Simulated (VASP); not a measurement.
# BiBrO (P1) in VASP: single point with PBEsol

Aim: the single point of BiBrO with PBEsol.

All numbers are computed with VASP 6.6.1; they aren't measurements. Logs are shortened: lines on timing, memory, paths and dates and some standing lists are left out, and cuts for length are marked.

## (1) The cell of the first run

The typed cell holds 18 atoms: a = 5.544 Å, b = 8.110 Å, c = 8.765 Å, α = 90.00°, β = 108.43°, γ = 90.00°.

## (2) Single point, PBEsol

INCAR reads:

```
SYSTEM = BiBrO
PREC     = Accurate       ! precision mode
ENCUT    = 520            ! plane-wave cutoff, eV
EDIFF    = 1E-6           ! SCF threshold, eV
ISMEAR   = -1             ! smearing method
SIGMA    = 0.02           ! smearing width, eV
LREAL    = Auto         
LASPH    = .True.         ! aspherical terms in the spheres
NELM     = 120            ! most SCF steps
ALGO     = Normal         ! electronic algorithm
ISIF     = 2              ! what is computed and relaxed
LWAVE    = .False.        ! write WAVECAR
LCHARG   = .False.        ! write CHGCAR
GGA      = PS             ! functional
NBANDS   = 99             ! bands
GGA_COMPAT= .False.      
ISYM     = -1
```

KPOINTS reads:

```
explicit points
2
Reciprocal
  0.25000000   0.00000000   0.25000000 2
  0.25000000   0.00000000   0.75000000 2
```

POSCAR reads:

```
BiBrO
1.0
   -3.9200000000     -3.9200000000      0.0000000000
    0.0000000000      0.0000000000      8.1100000000
   -3.9200000000      7.8400000000      0.0000000000
Bi Br O
6 6 6
Direct
    0.4993287415      0.1504019729      0.5054681973
    0.1746916667      0.1661066584      0.8232955782
    0.8270292517      0.1503176326      0.1690778912
    0.3335187925      0.8540594328      0.1667079932
    0.0065159014      0.8355228113      0.5027412415
    0.6849731293      0.8484408138      0.8370569728
    0.4686232143      0.6577114673      0.4939806122
    0.1454199830      0.6663048089      0.8184943027
    0.8109948980      0.6737525277      0.1695561224
    0.3284754252      0.3339610358      0.1613595238
   -0.0013228741      0.3336938348      0.4893616497
    0.6741045068      0.3412742293      0.8196605442
    0.6617703231     -0.0033909988      0.3305222789
    0.3237028061      0.0065485820      0.6638505102
   -0.0015784014      0.0061625154     -0.0064846088
    0.1708887755     -0.0081499383      0.3356609694
    0.8347769558     -0.0048917386      0.6694128401
    0.4978265306      0.0141572133     -0.0098568878
```

Potentials or basis: VASP PAW PBE potentials, release 64 (Bi_d, Br, O).

Launch:

```sh
cat potpaw_PBE.64/Bi_d/POTCAR potpaw_PBE.64/Br/POTCAR potpaw_PBE.64/O/POTCAR > POTCAR
mpirun -np 1 vasp_std > vasp.out
```

OUTCAR:

```text
SYSTEM = BiBrO
   PREC = Accurate
   ENCUT = 520
   EDIFF = 1E-6
   ISMEAR = -1
   LREAL = Auto
   LASPH = .True.
   NELM = 120
   ISIF = 2
   GGA = PS
   ISYM = -1

 ion  position               nearest neighbor table
   1  0.499  0.150  0.505-  14 2.26  17 2.33  16 2.34  13 2.36  12 3.04  11 3.11  11 3.18  10 3.23
                             6 3.69   4 3.70   5 3.73   2 3.77   5 3.80   2 3.90   3 3.92
   2  0.175  0.166  0.823-  14 2.25  18 2.28  17 2.38  15 2.41  11 3.09  12 3.11  12 3.12  10 3.12
                             1 3.77   6 3.77   5 3.78   6 3.80   4 3.82   1 3.90   3 3.92
   3  0.827  0.150  0.169-  18 2.28  13 2.28  15 2.36  16 2.38  11 3.05  10 3.12  10 3.17  12 3.29
                             4 3.64   6 3.69   4 3.70   5 3.77   2 3.92   1 3.92
   4  0.334  0.854  0.167-  13 2.25  16 2.26  15 2.34  18 2.41   9 3.02   7 3.16   9 3.25   8 3.27
                             3 3.64   3 3.70   1 3.70   2 3.82   6 3.84   5 3.92
   5  0.007  0.836  0.503-  16 2.33  14 2.33  17 2.37  13 2.41   7 2.96   8 2.96   9 3.07   7 3.29
                             1 3.73   3 3.77   2 3.78   1 3.80   6 3.88   4 3.92
   6  0.685  0.848  0.837-  15 2.24  17 2.24  18 2.36  14 2.46   8 3.00   9 3.11   7 3.25   8 3.29
                             1 3.69   3 3.69   2 3.77   2 3.80   4 3.84   5 3.88
   7  0.469  0.658  0.494-   5 2.96   4 3.16   6 3.25   5 3.29
   8  0.145  0.666  0.818-   5 2.96   6 3.00   4 3.27   6 3.29
   9  0.811  0.674  0.170-   4 3.02   5 3.07   6 3.11   4 3.25
  10  0.328  0.334  0.161-   3 3.12   2 3.12   3 3.17   1 3.23
  11  0.999  0.334  0.489-   3 3.05   2 3.09   1 3.11   1 3.18
  12  0.674  0.341  0.820-   1 3.04   2 3.11   2 3.12   3 3.29
  13  0.662  0.997  0.331-   4 2.25   3 2.28   1 2.36   5 2.41
  14  0.324  0.007  0.664-   2 2.25   1 2.26   5 2.33   6 2.46
  15  0.998  0.006  0.994-   6 2.24   4 2.34   3 2.36   2 2.41
  16  0.171  0.992  0.336-   4 2.26   5 2.33   1 2.34   3 2.38
  17  0.835  0.995  0.669-   6 2.24   1 2.33   5 2.37   2 2.38
  18  0.498  0.014  0.990-   3 2.28   2 2.28   6 2.36   4 2.41

IMPORTANT INFORMATION: All symmetrisations will be switched off!
NOSYMM: (Re-)initialisation of all symmetry stuff for point group C_1.

----------------------------------------------------------------------------------------

                                     Primitive cell

  volume of cell :     373.8645

  direct lattice vectors                    reciprocal lattice vectors
    -3.920000000 -3.920000000  0.000000000    -0.170068027 -0.085034014  0.000000000
     0.000000000  0.000000000  8.110000000     0.000000000  0.000000000  0.123304562
    -3.920000000  7.840000000  0.000000000    -0.085034014  0.085034014  0.000000000

  length of vectors
     5.543717165  8.110000000  8.765386472     0.190141835  0.123304562  0.120256255

  position of ions in fractional coordinates (direct lattice)
     0.499328742  0.150401973  0.505468197
     0.174691667  0.166106658  0.823295578
     0.827029252  0.150317633  0.169077891
     0.333518793  0.854059433  0.166707993
     0.006515901  0.835522811  0.502741241
     0.684973129  0.848440814  0.837056973
[... 10 lines left out ...]
     0.834776956  0.995108261  0.669412840
     0.497826531  0.014157213  0.990143112

  ion indices of the primitive-cell ions
   primitive index   ion index
                 1           1
                 2           2
                 3           3
                 4           4
                 5           5
                 6           6
[... 10 lines left out ...]
                17          17
                18          18

----------------------------------------------------------------------------------------

 KPOINTS: explicit points

Read explicit list of k-points.

 Found      2 k-points:

 Following reciprocal coordinates:
            Coordinates               Weight
  0.250000  0.000000  0.250000      0.500000
  0.250000  0.000000  0.750000      0.500000
   k-points           NKPTS =      2   k-points in BZ     NKDIM =      2   number of bands    NBANDS=     99
   number of dos      NEDOS =    301   number of ions     NIONS =     18
   total plane-waves  NPLWV = 176400
   dimension x,y,z NGX =    42 NGY =   60 NGZ =   70
   dimension x,y,z NGXF=    84 NGYF=  120 NGZF=  140
   ions per type =               6   6   6
   NGX,Y,Z   is equivalent  to a cutoff of  12.60, 12.30, 13.28 a.u.
   NGXF,Y,Z  is equivalent  to a cutoff of  25.19, 24.60, 26.55 a.u.
 SYSTEM =  BiBrO
   PREC   = accura    normal or accurate (medium, high low for compatibility)
   ISTART =      0    job   : 0-new  1-cont  2-samecut
   ICHARG =      2    charge: 1-file 2-atom 10-const
   ISPIN  =      1    spin polarized calculation?
   LNONCOLLINEAR =      F non collinear calculations
   LSORBIT =      F    spin-orbit coupling
   LASPH  =      T    aspherical Exc in radial PAW
   ENCUT  =  520.0 eV  38.22 Ry    6.18 a.u.  10.31 15.08 16.30*2*pi/ulx,y,z
   NELM   =    120;   NELMIN=  2; NELMDL= -5     # of ELM steps
   EDIFF  = 0.1E-05   stopping-criterion for ELM
   LREAL  =      T    real-space projection
   EDIFFG = 0.1E-04   stopping-criterion for IOM
   NSW    =      0    number of steps for IOM
   IBRION =     -1    ionic relax: 0-MD 1-quasi-New 2-CG
   NFREE  =      0    steps in history (QN), initial steepest desc. (CG)
   ISIF   =      2    stress and relaxation
   ISYM   =     -1    0-nonsym 1-usesym 2-fastsym
   POTIM  = 0.5000    time-step for ionic-motion
   TEBEG  =    0.0;   TEEND  =   0.0 temperature during run
   PSTRESS=    0.0 pullay stress
   NELECT =     168.0000    total number of electrons
   NUPDOWN=      -1.0000    fix difference up-down
   EMIN   =  10.00;   EMAX   =-10.00  energy-range for DOS
   EFERMI =   0.00;   METHOD = LEGACY
   ISMEAR =    -1;   SIGMA  =   0.02  broadening in eV -4-tet -1-fermi 0-gaus
   EFERMI_NEDOS =   21; number of points for ismear=-14 and -15
   IALGO  =     38    algorithm
   IMIX   =      4    mixing-type and parameters
     AMIX     =   0.40;   BMIX     =  1.00
     AMIX_MAG =   1.60;   BMIX_MAG =  1.00
  volume/ion in A,a.u.               =      20.77       140.16
  Fermi-wavevector in a.u.,A,eV,Ry     =   1.253930  2.369583 21.392979  1.572340
  Thomas-Fermi vector in A             =   2.387759
   LORBIT       =      0    0 simple, 1 ext, 2 COOP (PROOUT), +10 PAW based schemes
   GGA     = PS    functional components
   LHFCALC =     F    Hartree Fock is set to
   AEXX    =    0.0000 exact exchange contribution
   IVDW    =     0    specifies the selected vdW correction
   LEPSILON=     F    determine dielectric tensor
   LRPA    =     F    only Hartree local field effects (RPA)
 non-spin polarized calculation
  energy-cutoff  :      520.00
  volume of cell :      373.86
 maximum number of plane-waves:     10052
 NGX is ok and might be reduce to    42
   NGX = 21   NGY = 31   NGZ = 33

 number of electron     168.0000007 magnetization

 Free energy of the ion-electron system (eV)
  ---------------------------------------------------
  ext. energy  EPLUGINS =         0.00000000
  ---------------------------------------------------
  free energy    TOTEN  =       -89.28937591 eV

  energy without entropy =      -89.28937591  energy(sigma->0) =      -89.28937591

 E-fermi :   4.4645     XC(G=0): -10.1881

 val. band max:        3.9399360970   @ k =   0.2500   0.0000   0.2500
 cond. band min:       7.4181895515   @ k =   0.2500   0.0000   0.7500
 fundamental gap:      3.4782534546
 Fermi energy:         4.4645068783

 k-point     1 :       0.2500    0.0000    0.2500
  band No.  band energies     occupation
      1     -18.0005      2.00000
      2     -17.9843      2.00000
      3     -17.9780      2.00000
      4     -17.9486      2.00000
      5     -17.8769      2.00000
      6     -17.8408      2.00000
[... 88 lines left out ...]
     95       8.9911      0.00000
     96       9.2227      0.00000

 k-point     2 :       0.2500    0.0000    0.7500
  band No.  band energies     occupation
      1     -18.0005      2.00000
      2     -17.9780      2.00000
      3     -17.9673      2.00000
      4     -17.9463      2.00000
      5     -17.9228      2.00000
      6     -17.8303      2.00000
[... 88 lines left out ...]
     95       9.1845      0.00000
     96       9.2757      0.00000
 [bands above 96 left out]

------------------------ aborting loop because EDIFF is reached ----------------------------------------

  FORCE on cell =-STRESS in cart. coord.  units (eV):
  Direction    XX          YY          ZZ          XY          YZ          ZX
  --------------------------------------------------------------------------------------
  -------------------------------------------------------------------------------------
  Total        1.3620505      2.1009052      2.3976568     -1.0574342      1.6375251      0.3426571
  in kB        5.8369980      9.0033224     10.2750362     -4.5315805      7.0175305      1.4684394
  external PRESSURE =       8.3717855 kB  Pullay stress =       0.0000000 kB

 VOLUME and BASIS-vectors are now :
 -----------------------------------------------------------------------------
  energy-cutoff  :      520.00
  volume of cell :      373.86
      direct lattice vectors                 reciprocal lattice vectors
    -3.920000000 -3.920000000  0.000000000    -0.170068027 -0.085034014  0.000000000
     0.000000000  0.000000000  8.110000000     0.000000000  0.000000000  0.123304562
    -3.920000000  7.840000000  0.000000000    -0.085034014  0.085034014  0.000000000

 POSITION                                       TOTAL-FORCE (eV/Angst)
 -----------------------------------------------------------------------------------
     -3.93880      2.00550      1.21976         0.112631     -0.386226     -0.060456
     -3.91211      5.76985      1.34712        -0.045178      0.574503     -0.294554
     -3.90474     -1.91638      1.21908        -0.072023     -0.331800      0.102515
     -1.96089     -0.00040      6.92642         0.277283     -0.131893     -0.044801
     -1.99629      3.91595      6.77609         0.212459      0.024512      0.488716
     -5.96636      3.87743      6.88085         0.309224      0.243030      0.244120
[... 10 lines left out ...]
     -5.89642      1.97587      8.07033         0.318674     -0.212954      0.364838
     -5.83284      5.81124      0.11481        -0.158799      0.283170     -0.511732
 -----------------------------------------------------------------------------------
    total drift:                                0.006395     -0.028181      0.009623

  FREE ENERGIE OF THE ION-ELECTRON SYSTEM (eV)
  ---------------------------------------------------
  free  energy   TOTEN  =       -89.2893759136 eV

  energy  without entropy=      -89.2893759136  energy(sigma->0) =      -89.28937591
```

Wall time 87 s (1 thread of Intel Xeon 6975P-C (Granite Rapids), shared host); peak memory 0.42 GiB.

Results:

* Free energy: -89.2894 eV
* Pressure: 0.8 GPa
* Largest force: 0.647 eV/Å
* Band gap on the k mesh: 3.48 eV

Forces in eV/Å, atoms in the order of the input:
```
Bi   0.113 -0.386 -0.060
Bi  -0.045  0.575 -0.295
Bi  -0.072 -0.332  0.103
Bi   0.277 -0.132 -0.045
Bi   0.212  0.025  0.489
Bi   0.309  0.243  0.244
Br  -0.280 -0.246 -0.039
Br  -0.375  0.132 -0.361
Br  -0.086 -0.405 -0.390
Br  -0.057  0.010  0.177
Br  -0.013  0.151  0.252
Br   0.033  0.346  0.206
O   -0.139 -0.022  0.090
O   -0.112 -0.286 -0.526
O   -0.195  0.123 -0.046
O    0.268  0.134  0.348
O    0.319 -0.213  0.365
O   -0.159  0.283 -0.512
```

Levels at points of the mesh, in eV from the valence-band top:
```
           k point  band 82  band 83  band 84  band 85  band 86  band 87
(0.25, 0.00, 0.25)    -0.18    -0.10     0.00     3.77     3.86     4.06
```

Caveat: the atoms stand as in a frame of molecular dynamics; the PAW data sets were made with another functional, which shifts forces and pressure a little; spin-orbit coupling is left out, which moves the levels of the heavy elements; a shifted mesh leaves out Γ, where band edges can lie.
